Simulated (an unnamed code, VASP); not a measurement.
## Two plane-wave programs on Mg3Fe

Contents of INCAR:

```
PREC = Accurate
ENCUT = 520
EDIFF = 1E-7
ISMEAR = 0
SIGMA = 0.1
LREAL = F
LASPH = T
NELM = 120
ALGO = Normal
ISIF = 2
LWAVE = F
LCHARG = F
ISPIN = 2
MAGMOM = 3 0 0 0
LORBIT = 11
LMAXMIX = 4
GGA = PE
```

The input KPOINTS:

```
Automatic mesh
0
Gamma
  9 6 5
```

Contents of POSCAR:

```
Mg3Fe
2.9334
    0.999996931888      0.000000000000      0.000000000000
    0.000000000000      1.591862003136      0.000000000000
    0.000000000000      0.000000000000      1.755240335447
Fe Mg
1 3
Direct
    0.0000000000      0.0000000000      0.1588130000
    0.0000000000      0.5000000000      0.8578410000
    0.5000000000      0.5000000000      0.3201740000
    0.5000000000      0.0000000000      0.6631730000
```

The input input.yaml:

```yaml
crystal:
  lattice:
    - [2.933391, 0.0, 0.0]
    - [0.0, 4.669568, 0.0]
    - [0.0, 0.0, 5.148822]
  atoms:
    - { symbol: Fe, position: [0.0, 0.0, 0.158813], spin: 3.0 }
    - { symbol: Mg, position: [0.0, 0.5, 0.857841] }
    - { symbol: Mg, position: [0.5, 0.5, 0.320174] }
    - { symbol: Mg, position: [0.5, 0.0, 0.663173] }
hamiltonian:
  xc: pbe
  pseudopotentials: { kind: paw }
magnetization:
  spin_polarized: true
kpoints:
  mp_grid: { grid: [9, 6, 5] }
scf:
  occupations: { method: gaussian, width: 0.1 }
output:
  forces: true
  stress: true
  eigenvalues: true
```

The cell comes from a database or a generator and needn't be the stable form of this composition.

Alike in both runs: task single point; functional PBE; k mesh 9 × 6 × 5; occupations gaussian, width 0.1 eV; collinear spin, ferromagnetic start.

|  | VASP | unnamed code |
| --- | --- | --- |
| version | VASP 6.6.1 | unnamed code |
| potentials or method | VASP PAW PBE potentials, release 64 (Fe, Mg) | unnamed-code PAW |
| plane-wave cutoff (eV) | 520 | 420 |
| valence electrons in the cell | 14 | 46 |

|  | VASP | unnamed code | unnamed code less VASP |
| --- | --- | --- | --- |
| gap on the k mesh at the Fermi level (eV) | none | none | - |
| pressure (GPa) | 3.0 | 3.1 | +0.07 |
| largest component of the traceless stress (GPa) | 1.13 | 1.19 | +0.062 |
| rms of the force components (eV/Å) | 0.071 | 0.069 | -0.0020 |
| net moment per atom (μB) | 0.58 | 0.58 | +0.003 |
| size of the moment on the site where the two differ most (μB) | 2.45 | 2.49 | +0.035 |

Site moments also hang on the region over which each program counts them. Atom by atom the forces differ by 0.002 eV/Å (rms over components). A gap of «none» marks a metal or a gap that the smearing closes. The two sets of potentials don't hold the same shells in valence.

Time and hardware:

|  | VASP | unnamed code |
| --- | --- | --- |
| wall time | not given | 17 s |
| run on | 1 core | 2 threads |
| processor | Intel Xeon Platinum 8375C (Ice Lake) | Intel Xeon Platinum 8488C (Sapphire Rapids) |
| launch command | `mpirun -np 1 vasp_std > vasp.out` | `dft run input.yaml --threads 2 --pin off --max-ram 5632MiB --backend cpu --events-out ev --progress --plain --runs-dir out` |

Each time is that of a single run on a host shared with other jobs, which can slow it. A time includes anything else that the run computed. The unnamed code was a development build. These times show the scale of the cost.
